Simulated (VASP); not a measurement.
# Te2Pt (Moncheite) with LDA: from relaxation to properties, part 2 of 2

What structure and properties does LDA give Te2Pt (Moncheite), and how near are they to the measured ones? The start is a cell from a database of measured crystal structures.

VASP 6.6.1, plane waves and PAW; the level of theory is named at each step.

So far. Step 7 (Zone-centre phonons (LDA)): The three acoustic modes come out at zero, and all others are real. By the characters of their eigenvectors the optical modes sort into (cm⁻¹) Raman active: Eg 108, A1g 155; infrared active: A2u 164, Eu 174. With a centre of inversion no mode is active in both. Step 8 (Core-level energies (LDA)): Atoms of one element give levels within 0.1 eV of each other. The relaxed cell has a = 4.017, c = 5.122 Å (conventional setting).

The database entry behind the starting cell differs from later determinations by our own check (about 0.4 % short, ideal inner coordinate), so it need not match the best structure at ambient conditions.

### Step 9. Bands along the symmetry lines (LDA + SOC)

This step: LDA, spin-orbit coupling; plane waves and PAW (Te, Pt) (VASP 6.6.1).

The mesh alone shows little of the dispersion and can miss band extrema, so KPOINTS_OPT adds a path through the symmetry points after the self-consistent cycle. Spin-orbit coupling needs spinors and the noncollinear program, where each band holds one electron.

Input file INCAR:

```
SYSTEM = Te2Pt
PREC = Accurate
ENCUT = 400
EDIFF = 1E-06
NELM = 100
ISMEAR = 0
SIGMA = 0.05
LREAL = .FALSE.
ALGO = Normal
GGA = CA
LNONCOLLINEAR = .TRUE.
MAGMOM = 0 0 0 0 0 0 0 0 0
NBANDS = 34
GGA_COMPAT = .FALSE.
LASPH = .TRUE.
LSORBIT = .TRUE.
LMAXMIX = 4
LORBIT = 11
LWAVE = .FALSE.
LCHARG = .FALSE.
KPAR = 2
```

Input file POSCAR:

```
Te2Pt
1.0
    4.0172852372      0.0000000000      0.0000000000
   -2.0086426186      3.4790710697      0.0000000000
    0.0000000000      0.0000000000      5.1216661010
Te Pt
2 1
Direct
    0.3333333333      0.6666666667      0.2623624959
    0.6666666667      0.3333333333      0.7376375041
    0.0000000000      0.0000000000      0.0000000000
```

Input file KPOINTS:

```
Automatic mesh
0
Gamma
5 5 3
0 0 0
```

Input file KPOINTS_OPT:

```
Line mode
16
Line-mode
Reciprocal
  0.00000000   0.00000000   0.00000000 GAMMA
  0.50000000   0.00000000   0.00000000 M

  0.50000000   0.00000000   0.00000000 M
  0.33333333   0.33333333   0.00000000 K

  0.33333333   0.33333333   0.00000000 K
  0.00000000   0.00000000   0.00000000 GAMMA

  0.00000000   0.00000000   0.00000000 GAMMA
  0.00000000   0.00000000   0.50000000 A

  0.00000000   0.00000000   0.50000000 A
  0.50000000   0.00000000   0.50000000 L

  0.50000000   0.00000000   0.50000000 L
  0.33333333   0.33333333   0.50000000 H

  0.33333333   0.33333333   0.50000000 H
  0.00000000   0.00000000   0.50000000 A

  0.50000000   0.00000000   0.50000000 L
  0.50000000   0.00000000   0.00000000 M

  0.33333333   0.33333333   0.00000000 K
  0.33333333   0.33333333   0.50000000 H
```

PAW data sets: Te and Pt (LDA family, release 64).

Launch:

```sh
$ mpirun -np 2 vasp_ncl
```

Elapsed: 4.9 min, on 2 MPI ranks of AMD EPYC 7R43, shared host; peak memory 0.47 GiB.

Numbers from this step:

```
bands                   : 34
irreducible k-points    : 12
free energy (TOTEN)     : -16.93 eV
energy at zero smearing : -16.93 eV
Fermi energy            : 8.854 eV
pressure                : 0.3804 GPa
```

On-site spin-orbit energy by atom:

```csv
atom,on-site spin-orbit energy (eV)
Te1,-0.205
Te2,-0.205
Pt3,-0.684
```

Electronic bands along the path, in eV, zero at the Fermi level; # counts the bands kept:

| point | #15 | #16 | #17 | #18 | #19 | #20 | #21 | #22 |
| --- | --- | --- | --- | --- | --- | --- | --- | --- |
| Γ | 0.00 | 0.00 | 0.94 | 0.94 | 1.06 | 1.06 | 1.80 | 1.80 |
| 0.47 of the way | -1.71 | -1.71 | -0.79 | -0.79 | 1.63 | 1.63 | 2.08 | 2.08 |
| M | -3.16 | -3.16 | -2.67 | -2.67 | 0.22 | 0.22 | 2.72 | 2.72 |
| 0.47 of the way | -2.70 | -2.70 | -1.61 | -1.61 | 0.03 | 0.03 | 1.39 | 1.39 |
| K | -1.84 | -1.84 | -1.68 | -1.68 | -0.13 | -0.13 | -0.05 | -0.05 |
| 0.47 of the way | -2.30 | -2.30 | -0.01 | -0.01 | 0.65 | 0.65 | 1.68 | 1.68 |
| Γ | 0.00 | 0.00 | 0.94 | 0.94 | 1.06 | 1.06 | 1.80 | 1.80 |
| 0.47 of the way | -0.46 | -0.46 | 0.47 | 0.47 | 1.51 | 1.51 | 1.74 | 1.74 |
| A | -1.24 | -1.24 | -0.82 | -0.82 | 2.23 | 2.23 | 2.49 | 2.49 |
| 0.47 of the way | -1.09 | -1.09 | -0.77 | -0.77 | 0.79 | 0.79 | 1.02 | 1.02 |
| L | -2.43 | -2.43 | -0.57 | -0.57 | 0.42 | 0.42 | 1.49 | 1.49 |
| 0.47 of the way | -2.41 | -2.41 | -1.89 | -1.89 | 1.70 | 1.70 | 2.32 | 2.32 |
| H | -2.60 | -2.60 | -2.43 | -2.43 | 2.55 | 2.55 | 2.82 | 2.82 |
| 0.47 of the way | -1.63 | -1.63 | -1.37 | -1.37 | 0.63 | 0.63 | 1.89 | 1.89 |
| A | -1.24 | -1.24 | -0.82 | -0.82 | 2.23 | 2.23 | 2.49 | 2.49 |
| jump to L | -2.43 | -2.43 | -0.57 | -0.57 | 0.42 | 0.42 | 1.49 | 1.49 |
| 0.53 of the way | -2.89 | -2.89 | -1.72 | -1.72 | 1.25 | 1.25 | 1.63 | 1.63 |
| M | -3.16 | -3.16 | -2.67 | -2.67 | 0.22 | 0.22 | 2.72 | 2.72 |
| jump to K | -1.84 | -1.84 | -1.68 | -1.68 | -0.13 | -0.13 | -0.05 | -0.05 |
| 0.47 of the way | -2.30 | -2.30 | -2.15 | -2.15 | 1.09 | 1.09 | 1.15 | 1.15 |
| H | -2.60 | -2.60 | -2.43 | -2.43 | 2.55 | 2.55 | 2.82 | 2.82 |

Of the projections kept (Te, Pt), the largest for each band there; the rest of the weight can lie on other orbitals:

| point | #15 | #16 | #17 | #18 | #19 | #20 | #21 | #22 |
| --- | --- | --- | --- | --- | --- | --- | --- | --- |
| Γ | Te 0.85 | Te 0.85 | Te 0.53 | Te 0.53 | Te 0.61 | Te 0.61 | Te 0.98 | Te 0.98 |
| M | Pt 0.96 | Pt 0.96 | Pt 0.79 | Pt 0.79 | Pt 0.65 | Pt 0.65 | Te 0.65 | Te 0.65 |
| K | Te 0.52 | Te 0.52 | Pt 0.66 | Pt 0.66 | Pt 0.61 | Pt 0.61 | Pt 0.65 | Pt 0.65 |
| Γ | Te 0.85 | Te 0.85 | Te 0.53 | Te 0.53 | Te 0.61 | Te 0.61 | Te 0.98 | Te 0.98 |
| A | Te 0.50 | Te 0.50 | Te 0.91 | Te 0.91 | Te 0.56 | Te 0.56 | Te 0.60 | Te 0.60 |
| L | Te 0.75 | Te 0.75 | Te 0.83 | Te 0.83 | Te 0.50 | Te 0.50 | Pt 0.55 | Pt 0.55 |

At these settings, which differ from those of the relaxation, the cell is under a pressure of 0.4 GPa.

### Step 10. Outcome

```
relaxed volume                            : 23.86 Å³/atom
relaxed conventional cell a, b, c         : 4.017, 4.017, 5.122 Å; angles 90.0, 90.0, 120.0°
space group after relaxing, within 0.02 Å : P-3m1 (No. 164)
band gap                                  : none, a metal
DOS at the Fermi level                    : 1.05 states/eV/cell
highest zone-centre mode                  : 174 cm⁻¹
shallowest level of the frozen cores      : Te1 4d, 37.4 eV deep
band gap (LDA + SOC)                      : none, a metal
```

What this shows: With LDA, Te2Pt (Moncheite) relaxes to 23.86 Å³/atom in space group P-3m1 (held by the symmetry of the run) and comes out as a metal. Against the listed cell the volume lies -1.2 % (a +0.2 %, c -1.5 %). Bands along the symmetry lines (LDA): Of the bands kept, 3 cross the Fermi level on this path. Zone-centre phonons (LDA): The highest mode in this list at Γ, 173.8 cm⁻¹, has its largest share on Pt (57 % of the kinetic energy). Bands along the symmetry lines (LDA + SOC): Of the bands kept, 6 cross the Fermi level on this path (spinor bands, one electron each). The k-sampling is coarse for a metal, so the Fermi level, pressures and the shape of the cell carry errors. Modes at Γ alone can't show that the crystal is stable at other wave vectors. No search among competing phases was made, and a listed structure need not be the one stable at ambient conditions. All values are for a static lattice at zero temperature.

Calculation against experiment:

```
              quantity  measured             LDA
lattice constant a (Å)    4.0257  4.017 (-0.2 %)
lattice constant c (Å)    5.2235  5.122 (-1.9 %)
 Raman mode, Eg (cm⁻¹)       110    108 (-1.5 %)
Raman mode, A1g (cm⁻¹)       157    155 (-1.2 %)
```

Measured values from arxiv:1807.08227 (2018) and arxiv:1607.03643 (2016).

How well it matches: The lattice constant a is off by -0.2 %: good agreement. The lattice constant c is off by -1.9 %: fair agreement. The Raman mode is off by -1.5 %: good agreement. The Raman mode is off by -1.2 %: good agreement. The grades are ours: good and fair within 0.7 and 1.5 % for the lattice constant a, 0.8 and 2 % for the lattice constant c and 3 and 7 % for the Raman mode. For lattice constants and Raman mode the calculation has a static lattice, without zero-point motion or thermal expansion (measured at up to 300 K).

[Lines on the potential files, build, host, timing and source positions are cut from VASP's logs without a mark.]

[Logs are printed without paths, hosts, clocks, repeated set-up lines and the standing remarks that a program may print on its own settings, such as how far it seeks lower states.]

[Hosts, paths, dates, database ids (printed as entryN), source tags and the programs' standing remarks are cut or masked in the printed files.]

[A measured line is paired with the nearest computed mode of its activity, which favours agreement.]

[In band tables of VASP the shares of atoms and orbitals are scaled to a sum of 1 inside the atoms' spheres.]
